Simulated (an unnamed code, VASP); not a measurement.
# Cross-check of AlRu between VASP and the unnamed code, part 2 of 2

One calculation is typed for both programs; each brings its own data sets. How far apart do they land? The cell is taken from a series of runs on this material, whose earlier steps may have relaxed, scaled, displaced or heated it; both programs get it as it stands.

VASP 6.6.1 and the unnamed code.

So far: Starting point; the unnamed code: zone-centre phonons, LDA.

## 3. VASP: zone-centre phonons, LDA

Level of this step: LDA; plane waves and PAW (Al, Ru_pv) (VASP).

The same cell, functional (in two slightly different forms), mesh and smearing now go to VASP, with its own data sets.

Lines of VASP's logs that name or quote its potential files are left out.

INCAR reads:

```
SYSTEM = AlRu
PREC = Accurate
ENCUT = 500
EDIFF = 1E-08
NELM = 120
ISMEAR = 1
SIGMA = 0.2
LREAL = .FALSE.
ALGO = Normal
GGA = CA
NBANDS = 14
LASPH = .TRUE.
LORBIT = 11
LWAVE = .FALSE.
LCHARG = .FALSE.
ISIF = 2
IBRION = 8
GGA_COMPAT = .FALSE.
KPAR = 2
```

POSCAR reads:

```
AlRu
1.0
    2.9027753960     -0.0672825681      0.0000000000
   -0.0672825681      2.9027753960      0.0000000000
    0.0000000000      0.0000000000      3.0099681487
Al Ru
1 1
Direct
    0.0000000000      0.0000000000      0.0000000000
    0.5000000000      0.5000000000      0.5000000000
```

KPOINTS reads:

```
Automatic mesh
0
Gamma
16 16 16
0 0 0
```

The projector-augmented-wave data sets are Al and Ru_pv (LDA family, release 64).

On the command line:

```
mpirun -np 2 vasp_std
```

Numbers of over 12 decimals in the logs are rounded to 6 here.

The log of the run:

```text
[banner, memory and clock lines left out]
running    2 mpi-ranks, on    1 nodes
 distrk:  each k-point on    1 cores,    2 groups
 distr:  one band on    1 cores,    1 groups

 POSCAR found type information on POSCAR AlRu
 POSCAR found :  2 types and       2 ions
 LDA part: xc-table for (Slater(with rela. corr.)+CA(PZ))
 , standard interpolation
 POSCAR, INCAR and KPOINTS ok, starting setup
 FFT: planning ... GRIDC
 FFT: planning ... GRID_SOFT
 FFT: planning ... GRID
 WAVECAR not read
 entering main loop
       N       E                     dE             d eps       ncg     rms          rms(c)
DAV:   1     0.112589635284E+03    0.11259E+03   -0.93088E+03 18900   0.111E+03
DAV:   2    -0.149506999464E+02   -0.12754E+03   -0.12179E+03 20472   0.318E+02
DAV:   3    -0.168189377668E+02   -0.18682E+01   -0.18579E+01 22458   0.409E+01
DAV:   4    -0.168332321872E+02   -0.14294E-01   -0.14291E-01 23580   0.360E+00
DAV:   5    -0.168334521921E+02   -0.22000E-03   -0.21991E-03 23380   0.370E-01    0.139E+01
DAV:   6    -0.162229883781E+02    0.61046E+00   -0.25134E+00 19686   0.184E+01    0.256E+00
DAV:   7    -0.161558139407E+02    0.67174E-01   -0.19474E-01 19746   0.522E+00    0.241E+00
DAV:   8    -0.161359637778E+02    0.19850E-01   -0.20707E-02 23142   0.110E+00    0.212E-01
DAV:   9    -0.161358224353E+02    0.14134E-03   -0.67864E-04 23048   0.151E-01    0.133E-01
DAV:  10    -0.161358057342E+02    0.16701E-04   -0.40457E-05 22336   0.758E-02    0.140E-02
DAV:  11    -0.161358044738E+02    0.12604E-05   -0.54218E-06 23224   0.283E-02    0.802E-03
DAV:  12    -0.161358043779E+02    0.95903E-07   -0.18611E-07 23158   0.471E-03    0.150E-03
DAV:  13    -0.161358043715E+02    0.63644E-08   -0.79053E-09 18082   0.946E-04
   1 F= -.16135804E+02 E0= -.16135432E+02  d E =-.111763E-02
 Linear response reoptimize wavefunctions to high precision
DAV:   1    -0.161358043715E+02    0.13642E-11   -0.65726E-10 17478   0.256E-04
 Linear response DOF=           4
 Linear response progress:
  Degree of freedom:   1/  4
       N       E                     dE             d eps       ncg     rms          rms(c)
RMM:   1    -0.641823726657E-02   -0.64182E-02    0.42176E-03 60351   0.114E+00
RMM:   2    -0.600666504943E-02    0.41157E-03   -0.38867E-04 48717   0.147E-01    0.620E-02
RMM:   3    -0.594808862187E-02    0.58576E-04   -0.16503E-04 48361   0.799E-02    0.295E-02
RMM:   4    -0.601262299147E-02   -0.64534E-04   -0.87677E-05 51786   0.544E-02    0.700E-03
RMM:   5    -0.601614628063E-02   -0.35233E-05   -0.24907E-06 49981   0.150E-02    0.186E-03
RMM:   6    -0.601962654709E-02   -0.34803E-05   -0.22689E-07 56943   0.403E-03    0.719E-04
RMM:   7    -0.601821429297E-02    0.14123E-05   -0.24915E-08 53457   0.118E-03    0.107E-04
RMM:   8    -0.601834927482E-02   -0.13498E-06   -0.27090E-09 56177   0.313E-04    0.762E-05
RMM:   9    -0.601841591408E-02   -0.66639E-07   -0.70750E-10 59692   0.924E-05    0.220E-05
RMM:  10    -0.601842253432E-02   -0.66202E-08   -0.64963E-10 58239   0.327E-05    0.482E-06
 first order change of Fermi-energy  -0.17882E-03
 force on displaced ion       1 direction 1 :  -8.812  -1.714   0.000
 Linear response progress:
  Degree of freedom:   2/  4
       N       E                     dE             d eps       ncg     rms          rms(c)
RMM:   1    -0.722165661299E-02   -0.72217E-02    0.73842E-03 33633   0.126E+00
RMM:   2    -0.672626794502E-02    0.49539E-03   -0.46917E-04 27586   0.161E-01    0.687E-02
RMM:   3    -0.663105441108E-02    0.95214E-04   -0.24714E-04 27021   0.945E-02    0.311E-02
RMM:   4    -0.670018672242E-02   -0.69132E-04   -0.11415E-04 28927   0.604E-02    0.772E-03
RMM:   5    -0.670287097902E-02   -0.26843E-05   -0.33624E-06 27721   0.172E-02    0.221E-03
RMM:   6    -0.670802397442E-02   -0.51530E-05   -0.40521E-07 31195   0.502E-03    0.824E-04
RMM:   7    -0.670599538517E-02    0.20286E-05   -0.44062E-08 29895   0.152E-03    0.113E-04
RMM:   8    -0.670609691341E-02   -0.10153E-06   -0.44431E-09 31052   0.366E-04    0.879E-05
RMM:   9    -0.670617210777E-02   -0.75194E-07   -0.62375E-10 33179   0.952E-05    0.127E-05
RMM:  10    -0.670618663234E-02   -0.14525E-07   -0.13410E-10 31959   0.412E-05    0.509E-06
RMM:  11    -0.670618841704E-02   -0.17847E-08   -0.38599E-10 34956   0.176E-05    0.288E-06
 first order change of Fermi-energy  -0.17127E-03
 force on displaced ion       1 direction 3 :  -0.000  -0.000  -9.408
 Linear response progress:
  Degree of freedom:   3/  4
       N       E                     dE             d eps       ncg     rms          rms(c)
RMM:   1    -0.527345357298E+00   -0.52735E+00    0.41417E+00 33823   0.643E+01
RMM:   2    -0.637485359444E+00   -0.11014E+00   -0.11902E-01 48306   0.308E+00    0.156E-01
RMM:   3    -0.637627511184E+00   -0.14215E-03   -0.21426E-03 57101   0.367E-01    0.876E-02
RMM:   4    -0.637143670536E+00    0.48384E-03   -0.21629E-04 57896   0.137E-01    0.207E-02
RMM:   5    -0.637075462760E+00    0.68208E-04   -0.16367E-05 61474   0.344E-02    0.962E-03
RMM:   6    -0.637029241618E+00    0.46221E-04   -0.17095E-06 62995   0.103E-02    0.839E-04
RMM:   7    -0.637030876648E+00   -0.16350E-05   -0.31759E-07 64731   0.235E-03    0.360E-04
RMM:   8    -0.637032539962E+00   -0.16633E-05   -0.19136E-07 65029   0.855E-04    0.115E-04
RMM:   9    -0.637033328354E+00   -0.78839E-06   -0.13951E-07 67188   0.406E-04    0.630E-05
RMM:  10    -0.637034399337E+00   -0.10710E-05   -0.73708E-08 66398   0.263E-04    0.716E-06
RMM:  11    -0.637034364372E+00    0.34965E-07   -0.52523E-08 74044   0.158E-04    0.377E-06
RMM:  12    -0.637034288955E+00    0.75417E-07   -0.35452E-08 71968   0.121E-04    0.164E-06
RMM:  13    -0.637034275294E+00    0.13661E-07   -0.28811E-08 72775   0.100E-04    0.915E-07
RMM:  14    -0.637034275507E+00   -0.21330E-09   -0.23391E-08 73643   0.888E-05    0.662E-07
 first order change of Fermi-energy   0.90503E-03
 force on displaced ion       2 direction 1 :  -8.821  -1.714   0.000
 Linear response progress:
  Degree of freedom:   4/  4
       N       E                     dE             d eps       ncg     rms          rms(c)
RMM:   1    -0.535990057440E+00   -0.53599E+00    0.42281E+00 19254   0.641E+01
RMM:   2    -0.645463389596E+00   -0.10947E+00   -0.11889E-01 27308   0.304E+00    0.164E-01
RMM:   3    -0.645717155374E+00   -0.25377E-03   -0.21459E-03 31807   0.356E-01    0.921E-02
RMM:   4    -0.645349270275E+00    0.36789E-03   -0.22382E-04 31799   0.137E-01    0.206E-02
RMM:   5    -0.645266559100E+00    0.82711E-04   -0.17166E-05 34451   0.346E-02    0.108E-02
RMM:   6    -0.645194715153E+00    0.71844E-04   -0.17704E-06 34179   0.103E-02    0.621E-04
RMM:   7    -0.645197465834E+00   -0.27507E-05   -0.52623E-07 36519   0.244E-03    0.337E-04
RMM:   8    -0.645201741982E+00   -0.42761E-05   -0.22885E-07 36116   0.838E-04    0.128E-04
RMM:   9    -0.645203110624E+00   -0.13686E-05   -0.14567E-07 36475   0.457E-04    0.488E-05
RMM:  10    -0.645203896908E+00   -0.78628E-06   -0.73754E-08 38041   0.281E-04    0.767E-06
RMM:  11    -0.645203853562E+00    0.43346E-07   -0.46265E-08 39811   0.167E-04    0.349E-06
RMM:  12    -0.645203786182E+00    0.67380E-07   -0.35186E-08 41423   0.126E-04    0.123E-06
RMM:  13    -0.645203762241E+00    0.23941E-07   -0.29014E-08 41329   0.103E-04    0.808E-07
RMM:  14    -0.645203767133E+00   -0.48924E-08   -0.26143E-08 40527   0.907E-05    0.527E-07
 first order change of Fermi-energy   0.20793E-02
 force on displaced ion       2 direction 3 :   0.000   0.000  -9.416
 Linear response finished
```

Parts of OUTCAR (step 3):

```text
ion  position               nearest neighbor table
   1  0.000  0.000  0.000-   2 2.51   2 2.51   2 2.51   2 2.51   2 2.58   2 2.58   2 2.58   2 2.58

  LATTYP: Found a base centered orthorhombic cell.
 ALAT       =     4.0099924132
 B/A-ratio  =     1.0474574067
 C/A-ratio  =     0.7506169186

 Subroutine GETGRP returns: Found  8 space group operations
 (whereof  8 operations were pure point group operations)

The static configuration has the point symmetry D_2h.

 Found    657 irreducible k-points:

   k-points           NKPTS =    657   k-points in BZ     NKDIM =    657   number of bands    NBANDS=     14

   dimension x,y,z NGX =    24 NGY =   24 NGZ =   24
   dimension x,y,z NGXF=    48 NGYF=   48 NGZF=   48

   ENCUT  =  500.0 eV  36.75 Ry    6.06 a.u.   5.29  5.29  5.49*2*pi/ulx,y,z

   NELECT =      17.0000    total number of electrons

 k-points in reciprocal lattice and weights: Automatic mesh
   0.00000000  0.00000000  0.00000000       0.000
   0.06250000  0.00000000  0.00000000       0.001
   0.12500000  0.00000000  0.00000000       0.001
   0.18750000  0.00000000  0.00000000       0.001
   0.25000000  0.00000000  0.00000000       0.001
   0.31250000  0.00000000  0.00000000       0.001
   0.37500000  0.00000000  0.00000000       0.001
   0.43750000 -0.00000000  0.00000000       0.001
   0.50000000  0.00000000  0.00000000       0.000
[...]
-0.43750000  0.43750000  0.50000000       0.000
   0.50000000  0.50000000  0.50000000       0.000

 average (electrostatic) potential at core
       1 -65.9395       2 -67.6514

  Total        1.1584932      1.1584932      0.1051019      1.0562993      0.0000000      0.0000000
  in kB       73.2232000     73.2232000      6.6430234     66.7639757      0.0000000      0.0000000
  external PRESSURE =      51.0298078 kB  Pullay stress =       0.0000000 kB

  energy-cutoff  :      500.00
  volume of cell :       25.35
      direct lattice vectors                 reciprocal lattice vectors
     2.902775396 -0.067282568  0.000000000     0.344683072  0.007989306  0.000000000
    -0.067282568  2.902775396  0.000000000     0.007989306  0.344683072  0.000000000
     0.000000000  0.000000000  3.009968149     0.000000000  0.000000000  0.332229429

 POSITION                                       TOTAL-FORCE (eV/Angst)
 -----------------------------------------------------------------------------------
      0.00000      0.00000      0.00000        -0.000000      0.000000      0.000000
      1.41775      1.41775      1.50498         0.000000      0.000000      0.000000
 -----------------------------------------------------------------------------------
    total drift:                                0.000000     -0.000000     -0.000000

 Eigenvectors and eigenvalues of the dynamical matrix
 ----------------------------------------------------

   1 f  =   10.991761 THz    69.063271 2PiTHz  366.645681 cm-1    45.458250 meV
             X         Y         Z           dx          dy          dz
      0.000000  0.000000  0.000000     0.628150    0.628150    0.000000
      1.417746  1.417746  1.504984    -0.324695   -0.324695    0.000000

   2 f  =   10.391573 THz    65.292181 2PiTHz  346.625579 cm-1    42.976075 meV
             X         Y         Z           dx          dy          dz
      0.000000  0.000000  0.000000     0.000000    0.000000    0.888342
      1.417746  1.417746  1.504984     0.000000    0.000000   -0.459183

   3 f  =    9.026405 THz    56.714576 2PiTHz  301.088466 cm-1    37.330195 meV
             X         Y         Z           dx          dy          dz
      0.000000  0.000000  0.000000    -0.628130    0.628130    0.000000
      1.417746  1.417746  1.504984     0.324736   -0.324736    0.000000

   4 f/i=    0.001832 THz     0.011509 2PiTHz    0.061099 cm-1     0.007575 meV
             X         Y         Z           dx          dy          dz
      0.000000  0.000000  0.000000     0.000000    0.000000   -0.459183
      1.417746  1.417746  1.504984     0.000000    0.000000   -0.888342

   5 f/i=    0.002006 THz     0.012601 2PiTHz    0.066898 cm-1     0.008294 meV
             X         Y         Z           dx          dy          dz
      0.000000  0.000000  0.000000    -0.324695   -0.324695    0.000000
      1.417746  1.417746  1.504984    -0.628150   -0.628150    0.000000

   6 f/i=    0.002227 THz     0.013990 2PiTHz    0.074271 cm-1     0.009208 meV
             X         Y         Z           dx          dy          dz
      0.000000  0.000000  0.000000    -0.324736    0.324736    0.000000
      1.417746  1.417746  1.504984    -0.628130    0.628130    0.000000

 ELASTIC MODULI CONTR FROM IONIC RELAXATION (kBar)
 Direction    XX          YY          ZZ          XY          YZ          ZX
 --------------------------------------------------------------------------------
 XX           0.0000      0.0000      0.0000      0.0000      0.0000      0.0000
 YY           0.0000      0.0000      0.0000      0.0000      0.0000      0.0000
 ZZ           0.0000      0.0000      0.0000      0.0000      0.0000      0.0000
 XY           0.0000      0.0000      0.0000      0.0000      0.0000      0.0000
 YZ           0.0000      0.0000      0.0000      0.0000      0.0000      0.0000
 ZX           0.0000      0.0000      0.0000      0.0000      0.0000      0.0000
 --------------------------------------------------------------------------------
```

This run has no spin polarisation. Its electron count is odd, so without a moment it is a metal by construction.

## 4. Side by side

Known differences besides the potentials themselves: the two LDA forms differ slightly; the data sets hold 19 valence electrons in the unnamed code (on its PAW soft_1 files) and 17 in VASP; the cutoff is 420 eV in the unnamed code and 500 eV in VASP; VASP's log shows a relativistic correction to its local exchange, the unnamed code's none. Total energies have different zeros and are not compared.

The two programs side by side:

```tsv
quantity	unnamed code	VASP	difference
optical mode 1 (cm⁻¹)	298.6	301.1	-0.84 %
optical mode 2 (cm⁻¹)	343.6	346.6	-0.88 %
optical mode 3 (cm⁻¹)	363.6	366.6	-0.84 %
```

Modes are paired by rising frequency, not by their patterns, so a pair may set unlike modes beside each other; they are those without the splitting of longitudinal modes.

## 5. Outcome

| Property | Result |
| --- | --- |
| r.m.s. difference of the optical zone-centre modes, each program's sorted by frequency (zone-centre phonons, LDA) | 2.9 cm⁻¹ |
| difference in optical mode 2 (zone-centre phonons, LDA) | -0.9 % |

The r.m.s. difference of the optical zone-centre modes, each program's sorted by frequency is 2.9 cm⁻¹ (zone-centre phonons, LDA). The data sets hold unlike numbers of valence electrons (19 in the unnamed code and 17 in VASP), so part of the differences may come from the potentials. Among the rows given in per cent, the largest difference of the zone-centre phonons, LDA pair is in optical mode 2, -0.9 %. Such differences can come from data sets, numerical settings and the points named under the comparisons, not from the functional's error against experiment.

[Lines on the potential files, build, host, timing and source positions are cut from VASP's logs without a mark.]

[Logs are printed without paths, hosts, clocks, repeated set-up lines and the standing remarks that a program may print on its own settings, such as how far it seeks lower states.]

[Hosts, paths, dates, database ids (printed as entryN), source tags and the programs' standing remarks are cut or masked in the printed files.]

[VASP runs that did not converge can be left out without a line of their own.]
